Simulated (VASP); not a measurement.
**What goes wrong when the modes of GaGeTe are computed with a bad input**

Some phonon runs on GaGeTe get a fault in the input on purpose. Which of them show, and how? The starting structure is a computed structure from the Materials Project.

Main program and level: VASP 6.6.1; Kohn-Sham DFT with plane waves and PAW; LDA.

**1. The starting structure**

It takes space group R-3m (No. 166, trigonal). Conventional cell: a = 4.072 Å, b = 4.072 Å, c = 36.015 Å, α = 90.00°, β = 90.00°, γ = 120.00°. Nearest to Te lie 3 Ga at 2.67 Å. Nearest to Ge lie 1 Ga at 2.44 Å and 3 Ge at 2.48 Å. Nearest to Ga lie 1 Ge at 2.44 Å and 3 Te at 2.67 Å. Farther neighbours and most contacts between anions are not listed.

As a file:

```cif
data_structure
_symmetry_space_group_name_H-M 'P 1'
_symmetry_Int_Tables_number 1
_cell_length_a 4.0722
_cell_length_b 4.0722
_cell_length_c 12.2330
_cell_angle_alpha 90.000
_cell_angle_beta 99.581
_cell_angle_gamma 120.000
_cell_volume 172.40
loop_
_atom_site_label
_atom_site_type_symbol
_atom_site_fract_x
_atom_site_fract_y
_atom_site_fract_z
_atom_site_occupancy
Te1 Te 0.77273 0.88637 0.65910 1
Te2 Te 0.22727 0.11363 0.34090 1
Ge3 Ge 0.35553 0.67776 0.03329 1
Ge4 Ge 0.64447 0.32224 0.96671 1
Ga5 Ga 0.49081 0.74541 0.23622 1
Ga6 Ga 0.50919 0.25459 0.76378 1
```

**2. Reference modes**

The cell comes from a relaxation at this level, not shown (158.83 Å³).

INCAR

```
SYSTEM = GaGeTe
PREC = Accurate
ENCUT = 450
EDIFF = 1E-08
NELM = 100
ISMEAR = 0
SIGMA = 0.03
LREAL = .FALSE.
ALGO = Normal
GGA = CA
NBANDS = 40
LORBIT = 11
LWAVE = .FALSE.
LCHARG = .FALSE.
KPAR = 8
IBRION = 6
NFREE = 2
POTIM = 0.015
NSW = 1
ISIF = 2
```

POSCAR

```
GaGeTe
1.0
   -4.0209755328      0.0000000000      0.0000000000
    2.0104877665     -3.4822669595      0.0000000000
    2.0104877665      1.1607556532     11.3429934944
Te Ge Ga
2 2 2
Direct
    0.7617627750      0.8808813875      0.6426441626
    0.2382372250      0.1191186125      0.3573558374
    0.3563519388      0.6781759694      0.0345279084
    0.6436480612      0.3218240306      0.9654720916
    0.4977986435      0.7488993217      0.2466979652
    0.5022013565      0.2511006783      0.7533020348
```

KPOINTS

```
Automatic mesh
0
Gamma
6 6 6
0 0 0
```

PAW data sets: Te, Ge_d and Ga_d (LDA family, release 64).

On the command line:

```sh
$ mpirun -np 8 vasp_std
```

What it wrote:

```text
[banner, memory and clock lines left out]
running    8 mpi-ranks, on    1 nodes
 distrk:  each k-point on    1 cores,    8 groups
 distr:  one band on    1 cores,    1 groups

 POSCAR found type information on POSCAR TeGeGa
 POSCAR found :  3 types and       6 ions
|                                                                             |
|           W    W    AA    RRRRR   N    N  II  N    N   GGGG   !!!           |
|           W    W   A  A   R    R  NN   N  II  NN   N  G    G  !!!           |
|           W    W  A    A  R    R  N N  N  II  N N  N  G       !!!           |
|           W WW W  AAAAAA  RRRRR   N  N N  II  N  N N  G  GGG   !            |
|           WW  WW  A    A  R   R   N   NN  II  N   NN  G    G                |
|           W    W  A    A  R    R  N    N  II  N    N   GGGG   !!!           |
|                                                                             |
|     For optimal performance we recommend to set                             |
|       NCORE = 2 up to number-of-cores-per-socket                            |
|     NCORE specifies how many cores store one orbital (NPAR=cpu/NCORE).      |
|     This setting can greatly improve the performance of VASP for DFT.       |
|     The default, NCORE=1 might be grossly inefficient on modern             |
|     multi-core architectures or massively parallel machines. Do your        |
|     Unfortunately you need to use the default for GW and RPA                |
|     calculations (for HF NCORE is supported but not extensively tested      |
|     yet).                                                                   |
|                                                                             |

 LDA part: xc-table for (Slater(with rela. corr.)+CA(PZ))
 , standard interpolation
 POSCAR, INCAR and KPOINTS ok, starting setup
 FFT: planning ... GRIDC
 FFT: planning ... GRID_SOFT
 FFT: planning ... GRID
 WAVECAR not read
 entering main loop
       N       E                     dE             d eps       ncg     rms          rms(c)
DAV:   1     0.595631837390E+03    0.59563E+03   -0.29236E+04  2984   0.283E+03
DAV:   2     0.863207809966E+02   -0.50931E+03   -0.49132E+03  2640   0.804E+02
DAV:   3    -0.200976001990E+02   -0.10642E+03   -0.10436E+03  2944   0.203E+02
DAV:   4    -0.266881968756E+02   -0.65906E+01   -0.65697E+01  3128   0.592E+01
DAV:   5    -0.268907639077E+02   -0.20257E+00   -0.20253E+00  3248   0.105E+01    0.885E+00
DAV:   6    -0.265054600469E+02    0.38530E+00   -0.38883E-01  3520   0.615E+00    0.508E+00
DAV:   7    -0.263751064453E+02    0.13035E+00   -0.53380E-01  3024   0.395E+00    0.618E-01
DAV:   8    -0.263789338460E+02   -0.38274E-02   -0.12785E-01  2952   0.261E+00    0.656E-01
DAV:   9    -0.263795908482E+02   -0.65700E-03   -0.71446E-03  3288   0.679E-01    0.524E-01
DAV:  10    -0.263790949224E+02    0.49593E-03   -0.13599E-03  3336   0.261E-01    0.170E-01
DAV:  11    -0.263788546992E+02    0.24022E-03   -0.14177E-03  3640   0.269E-01    0.120E-01
DAV:  12    -0.263788716179E+02   -0.16919E-04   -0.39636E-04  2872   0.111E-01    0.965E-02
DAV:  13    -0.263788588690E+02    0.12749E-04   -0.22419E-05  3560   0.355E-02    0.499E-02
DAV:  14    -0.263788572632E+02    0.16058E-05   -0.18495E-05  3440   0.370E-02    0.376E-03
DAV:  15    -0.263788576088E+02   -0.34560E-06   -0.53662E-06  3360   0.169E-02    0.225E-02
DAV:  16    -0.263788571809E+02    0.42784E-06   -0.17347E-06  3016   0.140E-02    0.607E-03
DAV:  17    -0.263788571308E+02    0.50142E-07   -0.69342E-07  3336   0.655E-03    0.429E-03
DAV:  18    -0.263788571227E+02    0.81109E-08   -0.12530E-07  2992   0.329E-03    0.342E-04
DAV:  19    -0.263788571227E+02   -0.32742E-10   -0.68864E-09  1824   0.535E-04
   1 F= -.26378857E+02 E0= -.26378751E+02  d E =-.211375E-03
[... from here on, the cycles between the ionic steps are left out ...]
   2 F= -.26378212E+02 E0= -.26378107E+02  d E =-.211461E-03
   3 F= -.26378213E+02 E0= -.26378107E+02  d E =-.211451E-03
   4 F= -.26378072E+02 E0= -.26377968E+02  d E =-.207122E-03
   5 F= -.26378150E+02 E0= -.26378043E+02  d E =-.213159E-03
   6 F= -.26377659E+02 E0= -.26377552E+02  d E =-.212662E-03
   7 F= -.26377660E+02 E0= -.26377554E+02  d E =-.212672E-03
   8 F= -.26377538E+02 E0= -.26377446E+02  d E =-.185174E-03
   9 F= -.26377609E+02 E0= -.26377571E+02  d E =-.773337E-04
  10 F= -.26378244E+02 E0= -.26378138E+02  d E =-.211308E-03
  11 F= -.26378236E+02 E0= -.26378131E+02  d E =-.211318E-03
  12 F= -.26377351E+02 E0= -.26377233E+02  d E =-.235873E-03
 Finite differences progress:
  Degree of freedom:   6/  6
  Displacement:        1/  2
  Total:              11/ 12
 bond charge predicted
       N       E                     dE             d eps       ncg     rms          rms(c)
DAV:   1    -0.263692233649E+02    0.81276E-02   -0.34534E+00  3176   0.650E+00    0.248E-01
DAV:   2    -0.263774528039E+02   -0.82294E-02   -0.85041E-02  3808   0.151E+00    0.741E-02
DAV:   3    -0.263774151353E+02    0.37669E-04   -0.14324E-03  3744   0.377E-01    0.493E-02
DAV:   4    -0.263773695554E+02    0.45580E-04   -0.14243E-04  3568   0.120E-01    0.232E-02
DAV:   5    -0.263773584865E+02    0.11069E-04   -0.57604E-05  3280   0.998E-02    0.957E-03
DAV:   6    -0.263773593097E+02   -0.82322E-06   -0.16550E-05  3024   0.533E-02    0.118E-02
DAV:   7    -0.263773592679E+02    0.41786E-07   -0.19953E-06  3680   0.108E-02    0.754E-03
DAV:   8    -0.263773590781E+02    0.18981E-06   -0.51201E-07  3120   0.136E-02    0.871E-04
DAV:   9    -0.263773590783E+02   -0.23829E-09   -0.10246E-07  2920   0.536E-03    0.929E-04
DAV:  10    -0.263773590780E+02    0.28012E-09   -0.17074E-08  2176   0.109E-03
  13 F= -.26377359E+02 E0= -.26377270E+02  d E =-.177701E-03
 Finite differences progress:
  Degree of freedom:   6/  6
  Displacement:        2/  2
  Total:              12/ 12
```

The job ended after 7.5 min (8 MPI ranks of Intel Xeon Platinum 8259CL at 2.50GHz (Skylake/Cascade Lake), shared host; peak memory 7 GiB).

The logs omit lines about the potential files and the build; timing stands in the text.

(Part 1 of 3 ends here.)

[Lines on the potential files, build, host, timing and source positions are cut from VASP's logs without a mark.]

[Logs are printed without paths, hosts, clocks, repeated set-up lines and the standing remarks that a program may print on its own settings, such as how far it seeks lower states.]

[Hosts, paths, dates, database ids (printed as entryN), source tags and the programs' standing remarks are cut or masked in the printed files.]
